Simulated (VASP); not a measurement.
# LaSb (Fm-3m) in VASP: further runs

The runs below take LaSb through electric field gradients, with PBEsol.

Program: VASP 6.6.1. These are calculated values, not measurements. Logs are shortened: lines on timing, memory, paths and dates and some standing lists are left out, and cuts for length are marked.

## (1) The cell of the first run

Symmetry: Fm-3m, No. 225, cubic system. Conventional cell: a = 6.358 Å, b = 6.358 Å, c = 6.358 Å, α = 90.00°, β = 90.00°, γ = 90.00°. Within 4.2 Å of La (site symmetry m-3m) lie 6 Sb at 3.18 Å. Sb (site symmetry m-3m) has 6 La at 3.18 Å within 4.2 Å.

## (2) Electric field gradients, PBEsol (volume scaled by 0.94)

Input file INCAR:

```
PREC = Accurate
ENCUT = 520
EDIFF = 1E-8
ISMEAR = -1
SIGMA = 0.05
LREAL = False
LASPH = True
NELM = 80
ALGO = Normal
ISIF = 2
LWAVE = False
LCHARG = False
GGA = PS
LEFG = True
NBANDS = 15
```

Input file KPOINTS:

```
Automatic mesh
0
Gamma
  10 10 10
```

Input file POSCAR:

```
LaSb
1.0
    0.0000000000      3.1787569228      3.1787569228
    3.1787569228      0.0000000000      3.1787569228
    3.1787569228      3.1787569228      0.0000000000
La Sb
1 1
Direct
    0.0000000000      0.0000000000      0.0000000000
    0.5000000000      0.5000000000      0.5000000000
```

Potentials or basis: VASP PAW PBE potentials, release 64 (La, Sb).

The run is started by

```bash
$ cat potpaw_PBE.64/La/POTCAR potpaw_PBE.64/Sb/POTCAR > POTCAR
$ mpirun -np 1 vasp_std > vasp.out
```

OUTCAR:

```text
PREC = Accurate
   ENCUT = 520
   EDIFF = 1E-8
   ISMEAR = -1
   LREAL = False
   LASPH = True
   NELM = 80
   ISIF = 2
   GGA = PS

 ion  position               nearest neighbor table
   1  0.000  0.000  0.000-   2 3.18   2 3.18   2 3.18   2 3.18   2 3.18   2 3.18
   2  0.500  0.500  0.500-   1 3.18   1 3.18   1 3.18   1 3.18   1 3.18   1 3.18

  LATTYP: Found a face centered cubic cell.
 ALAT       =     6.3575138456

  Lattice vectors:

 A1 = (   0.0000000000,   3.1787569228,   3.1787569228)
 A2 = (   3.1787569228,   0.0000000000,   3.1787569228)
 A3 = (   3.1787569228,   3.1787569228,   0.0000000000)

Analysis of symmetry for initial positions (statically):
=====================================================================
 Subroutine PRICEL returns:
 Original cell was already a primitive cell.

 Routine SETGRP: Setting up the symmetry group for a
 face centered cubic supercell.

 Subroutine GETGRP returns: Found 48 space group operations
 (whereof 48 operations were pure point group operations)
 out of a pool of 48 trial point group operations.

The static configuration has the point symmetry O_h .

Analysis of symmetry for dynamics (positions and initial velocities):
=====================================================================
 Subroutine PRICEL returns:
 Original cell was already a primitive cell.

 Routine SETGRP: Setting up the symmetry group for a
 face centered cubic supercell.

 Subroutine GETGRP returns: Found 48 space group operations
 (whereof 48 operations were pure point group operations)
 out of a pool of 48 trial point group operations.

The dynamic configuration has the point symmetry O_h .

 Subroutine INISYM returns: Found 48 space group operations
 (whereof 48 operations are pure point group operations),
 and found     1 'primitive' translations

----------------------------------------------------------------------------------------

                                     Primitive cell

  volume of cell :      64.2395

  direct lattice vectors                    reciprocal lattice vectors
     0.000000000  3.178756923  3.178756923    -0.157294191  0.157294191  0.157294191
     3.178756923  0.000000000  3.178756923     0.157294191 -0.157294191  0.157294191
     3.178756923  3.178756923  0.000000000     0.157294191  0.157294191 -0.157294191

  length of vectors
     4.495441152  4.495441152  4.495441152     0.272441531  0.272441531  0.272441531

  position of ions in fractional coordinates (direct lattice)
     0.000000000  0.000000000  0.000000000
     0.500000000  0.500000000  0.500000000

  ion indices of the primitive-cell ions
   primitive index   ion index
                 1           1
                 2           2

----------------------------------------------------------------------------------------

 KPOINTS: Automatic mesh

Automatic generation of k-mesh.
 Grid dimensions read from file:
 generate k-points for:   10   10   10

 Generating k-lattice:

  Cartesian coordinates                     Fractional coordinates (reciprocal lattice)
    -0.015729419  0.015729419  0.015729419     0.100000000  0.000000000  0.000000000
     0.015729419 -0.015729419  0.015729419     0.000000000  0.100000000  0.000000000
     0.015729419  0.015729419 -0.015729419     0.000000000  0.000000000  0.100000000

  Length of vectors
     0.027244153  0.027244153  0.027244153

  Shift w.r.t. Gamma in fractional coordinates (k-lattice)
     0.000000000  0.000000000  0.000000000

 Subroutine IBZKPT returns following result:
 ===========================================

 Found     47 irreducible k-points:

 Following reciprocal coordinates:
            Coordinates               Weight
  0.000000  0.000000  0.000000      1.000000
  0.100000  0.000000  0.000000      8.000000
  0.200000  0.000000  0.000000      8.000000
  0.300000  0.000000  0.000000      8.000000
  0.400000  0.000000  0.000000      8.000000
  0.500000  0.000000  0.000000      4.000000
[... 16 lines left out ...]
  0.300000  0.300000  0.000000      6.000000
  0.400000  0.300000  0.000000     24.000000
 [... further k-points ...]
   k-points           NKPTS =     47   k-points in BZ     NKDIM =     47   number of bands    NBANDS=     15
   number of dos      NEDOS =    301   number of ions     NIONS =      2
   total plane-waves  NPLWV =  46656
   dimension x,y,z NGX =    36 NGY =   36 NGZ =   36
   dimension x,y,z NGXF=    72 NGYF=   72 NGZF=   72
   ions per type =               1   1
   NGX,Y,Z   is equivalent  to a cutoff of  13.31, 13.31, 13.31 a.u.
   NGXF,Y,Z  is equivalent  to a cutoff of  26.63, 26.63, 26.63 a.u.
 SYSTEM =  unknown system
   PREC   = accura    normal or accurate (medium, high low for compatibility)
   ISTART =      0    job   : 0-new  1-cont  2-samecut
   ICHARG =      2    charge: 1-file 2-atom 10-const
   ISPIN  =      1    spin polarized calculation?
   LNONCOLLINEAR =      F non collinear calculations
   LSORBIT =      F    spin-orbit coupling
   LASPH  =      T    aspherical Exc in radial PAW
   ENCUT  =  520.0 eV  38.22 Ry    6.18 a.u.   8.36  8.36  8.36*2*pi/ulx,y,z
   NELM   =     80;   NELMIN=  2; NELMDL= -5     # of ELM steps
   EDIFF  = 0.1E-07   stopping-criterion for ELM
   LREAL  =      F    real-space projection
   EDIFFG = 0.1E-06   stopping-criterion for IOM
   NSW    =      0    number of steps for IOM
   IBRION =     -1    ionic relax: 0-MD 1-quasi-New 2-CG
   NFREE  =      0    steps in history (QN), initial steepest desc. (CG)
   ISIF   =      2    stress and relaxation
   ISYM   =      2    0-nonsym 1-usesym 2-fastsym
   POTIM  = 0.5000    time-step for ionic-motion
   TEBEG  =    0.0;   TEEND  =   0.0 temperature during run
   PSTRESS=    0.0 pullay stress
   NELECT =      16.0000    total number of electrons
   NUPDOWN=      -1.0000    fix difference up-down
   EMIN   =  10.00;   EMAX   =-10.00  energy-range for DOS
   EFERMI =   0.00;   METHOD = LEGACY
   ISMEAR =    -1;   SIGMA  =   0.05  broadening in eV -4-tet -1-fermi 0-gaus
   EFERMI_NEDOS =   21; number of points for ismear=-14 and -15
   IALGO  =     38    algorithm
   IMIX   =      4    mixing-type and parameters
     AMIX     =   0.40;   BMIX     =  1.00
     AMIX_MAG =   1.60;   BMIX_MAG =  1.00
  volume/ion in A,a.u.               =      32.12       216.75
  Fermi-wavevector in a.u.,A,eV,Ry     =   1.030024  1.946464 14.435104  1.060950
  Thomas-Fermi vector in A             =   2.164102
   LORBIT       =      0    0 simple, 1 ext, 2 COOP (PROOUT), +10 PAW based schemes
   GGA     = PS    functional components
   LHFCALC =     F    Hartree Fock is set to
   AEXX    =    0.0000 exact exchange contribution
   IVDW    =     0    specifies the selected vdW correction
   LEPSILON=     F    determine dielectric tensor
   LRPA    =     F    only Hartree local field effects (RPA)
 non-spin polarized calculation
  energy-cutoff  :      520.00
  volume of cell :       64.24
 maximum number of plane-waves:      1759
 NGX is ok and might be reduce to    36
   NGX = 17   NGY = 17   NGZ = 17

 number of electron      16.0000000 magnetization

 Free energy of the ion-electron system (eV)
  ---------------------------------------------------
  ext. energy  EPLUGINS =         0.00000000
  ---------------------------------------------------
  free energy    TOTEN  =       -12.38850976 eV

  energy without entropy =      -12.38624674  energy(sigma->0) =      -12.38737825

 E-fermi :   7.1582     XC(G=0):  -9.7955

 val. band max:        7.1438412699   @ k =   0.3000   0.3000   0.0000
 cond. band min:       7.1886649220   @ k =   0.1000   0.1000   0.0000
 fundamental gap:      0.0448236521
 Fermi energy:         7.1582056833

 k-point     1 :       0.0000    0.0000    0.0000
  band No.  band energies     occupation
      1     -25.1164      2.00000
      2      -8.7533      2.00000
      3      -8.7533      2.00000
      4      -8.7533      2.00000
      5      -1.9418      2.00000
      6       7.4422      0.00680
      7       7.4422      0.00680
      8       7.4422      0.00680
      9       8.4033      0.00000
     10       8.4033      0.00000
     11       8.4033      0.00000
     12       9.2196      0.00000
     13       9.2196      0.00000
     14       9.3560      0.00000
     15       9.8463      0.00000

 k-point     2 :       0.1000    0.0000    0.0000
  band No.  band energies     occupation
      1     -25.1139      2.00000
      2      -8.8009      2.00000
      3      -8.7548      2.00000
      4      -8.7548      2.00000
      5      -1.8150      2.00000
      6       6.8391      1.99662
      7       7.0516      1.78800
      8       7.0516      1.78800
      9       8.4973      0.00000
     10       8.5459      0.00000
     11       8.5459      0.00000
     12       9.4331      0.00000
     13       9.4331      0.00000
     14       9.4743      0.00000
     15       9.8479      0.00000

 k-point     3 :       0.2000    0.0000    0.0000
  band No.  band energies     occupation
      1     -25.1074      2.00000
      2      -8.9206      2.00000
      3      -8.7586      2.00000
      4      -8.7586      2.00000
      5      -1.4707      2.00000
      6       5.7823      2.00000
      7       6.4081      2.00000
      8       6.4081      2.00000
      9       8.5794      0.00000
     10       8.8561      0.00000
     11       8.8561      0.00000
     12       9.6332      0.00000
     13       9.6332      0.00000
     14       9.6509      0.00000
     15       9.8511      0.00000
[... 343 lines left out ...]
 k-point    23 :       0.3000    0.3000    0.0000
  band No.  band energies     occupation
      1     -25.0932      2.00000
      2      -8.9910      2.00000
      3      -8.8368      2.00000
      4      -8.8368      2.00000
      5      -1.2325      2.00000
      6       4.9075      2.00000
      7       6.8571      1.99516
      8       6.8571      1.99516
      9       7.1438      1.14266
     10       9.5024      0.00000
     11       9.5767      0.00000
     12       9.5767      0.00000
     13       9.6281      0.00000
     14       9.7483      0.00000
     15      10.0545      0.00000

 k-point    24 :       0.4000    0.3000    0.0000
  band No.  band energies     occupation
      1     -25.0879      2.00000
      2      -9.0382      2.00000
      3      -8.8599      2.00000
      4      -8.8484      2.00000
      5      -1.1675      2.00000
      6       5.0136      2.00000
      7       6.3491      2.00000
      8       6.6793      1.99986
      9       7.4599      0.00478
     10       9.5546      0.00000
     11       9.5968      0.00000
     12       9.6387      0.00000
     13       9.6543      0.00000
     14       9.7779      0.00000
     15       9.9339      0.00000

 [... further k-points ...]
[... 5 lines left out ...]
  --------------------------------------------------------------------------------------
  -------------------------------------------------------------------------------------
  Total        1.1083732      1.1083732      1.1083732     -0.0000000     -0.0000000      0.0000000
  in kB       27.6436026     27.6436026     27.6436026     -0.0000000     -0.0000000      0.0000000
  external PRESSURE =      27.6436026 kB  Pullay stress =       0.0000000 kB

 VOLUME and BASIS-vectors are now :
 -----------------------------------------------------------------------------
  energy-cutoff  :      520.00
  volume of cell :       64.24
      direct lattice vectors                 reciprocal lattice vectors
     0.000000000  3.178756923  3.178756923    -0.157294191  0.157294191  0.157294191
     3.178756923  0.000000000  3.178756923     0.157294191 -0.157294191  0.157294191
     3.178756923  3.178756923  0.000000000     0.157294191  0.157294191 -0.157294191

 POSITION                                       TOTAL-FORCE (eV/Angst)
 -----------------------------------------------------------------------------------
      0.00000      0.00000      0.00000        -0.000000     -0.000000     -0.000000
      3.17876      3.17876      3.17876         0.000000      0.000000      0.000000
 -----------------------------------------------------------------------------------
    total drift:                                0.000000      0.000000      0.000000

  FREE ENERGIE OF THE ION-ELECTRON SYSTEM (eV)
  ---------------------------------------------------
  free  energy   TOTEN  =       -12.3885097628 eV

  energy  without entropy=      -12.3862467386  energy(sigma->0) =      -12.38737825

 Electric field gradients (V/A^2)
---------------------------------------------------------------------
 ion       V_xx      V_yy      V_zz      V_xy      V_xz      V_yz
---------------------------------------------------------------------
   1      -0.000     0.000     0.000    -0.000    -0.000    -0.000
   2       0.000    -0.000     0.000    -0.000    -0.000    -0.000
---------------------------------------------------------------------

 Electric field gradients after diagonalization (V/A^2)
 (convention: |V_zz| > |V_xx| > |V_yy|)
----------------------------------------------------------------------
 ion       V_xx      V_yy      V_zz     asymmetry (V_yy - V_xx)/ V_zz
----------------------------------------------------------------------
   1       0.000     0.000    -0.001       0.000
   2       0.000     0.000    -0.000       0.000
----------------------------------------------------------------------

           NMR quadrupolar parameters

 Cq : quadrupolar parameter    Cq=e*Q*V_zz/h
 eta: asymmetry parameters     (V_yy - V_xx)/ V_zz
 Q  : nuclear electric quadrupole moment in mb (millibarn)
----------------------------------------------------------------------
 ion       Cq(MHz)       eta       Q (mb)
----------------------------------------------------------------------
   1      -0.000       0.000       1.000
   2      -0.000       0.000       1.000
----------------------------------------------------------------------
```

Wall time 82 s (1 thread of Intel Xeon 6975P-C (Granite Rapids), shared host); peak memory 0.25 GiB.

Results:

```yaml
Free_energy: -12.3885 eV
Pressure: 2.8 GPa
Band_gap_on_the_k_mesh: zero (band 8 reaches 7.44 eV, above the bottom of band 9 at 6.92 eV)
```

Caveat: without QUAD_EFG the Cq values of the log hold for a quadrupole moment of 1 mb, not for the nuclei; the PAW data sets were made with another functional, which shifts forces and pressure a little; spin-orbit coupling is left out, which moves the levels of the heavy elements.

[end of part 1 of 2]
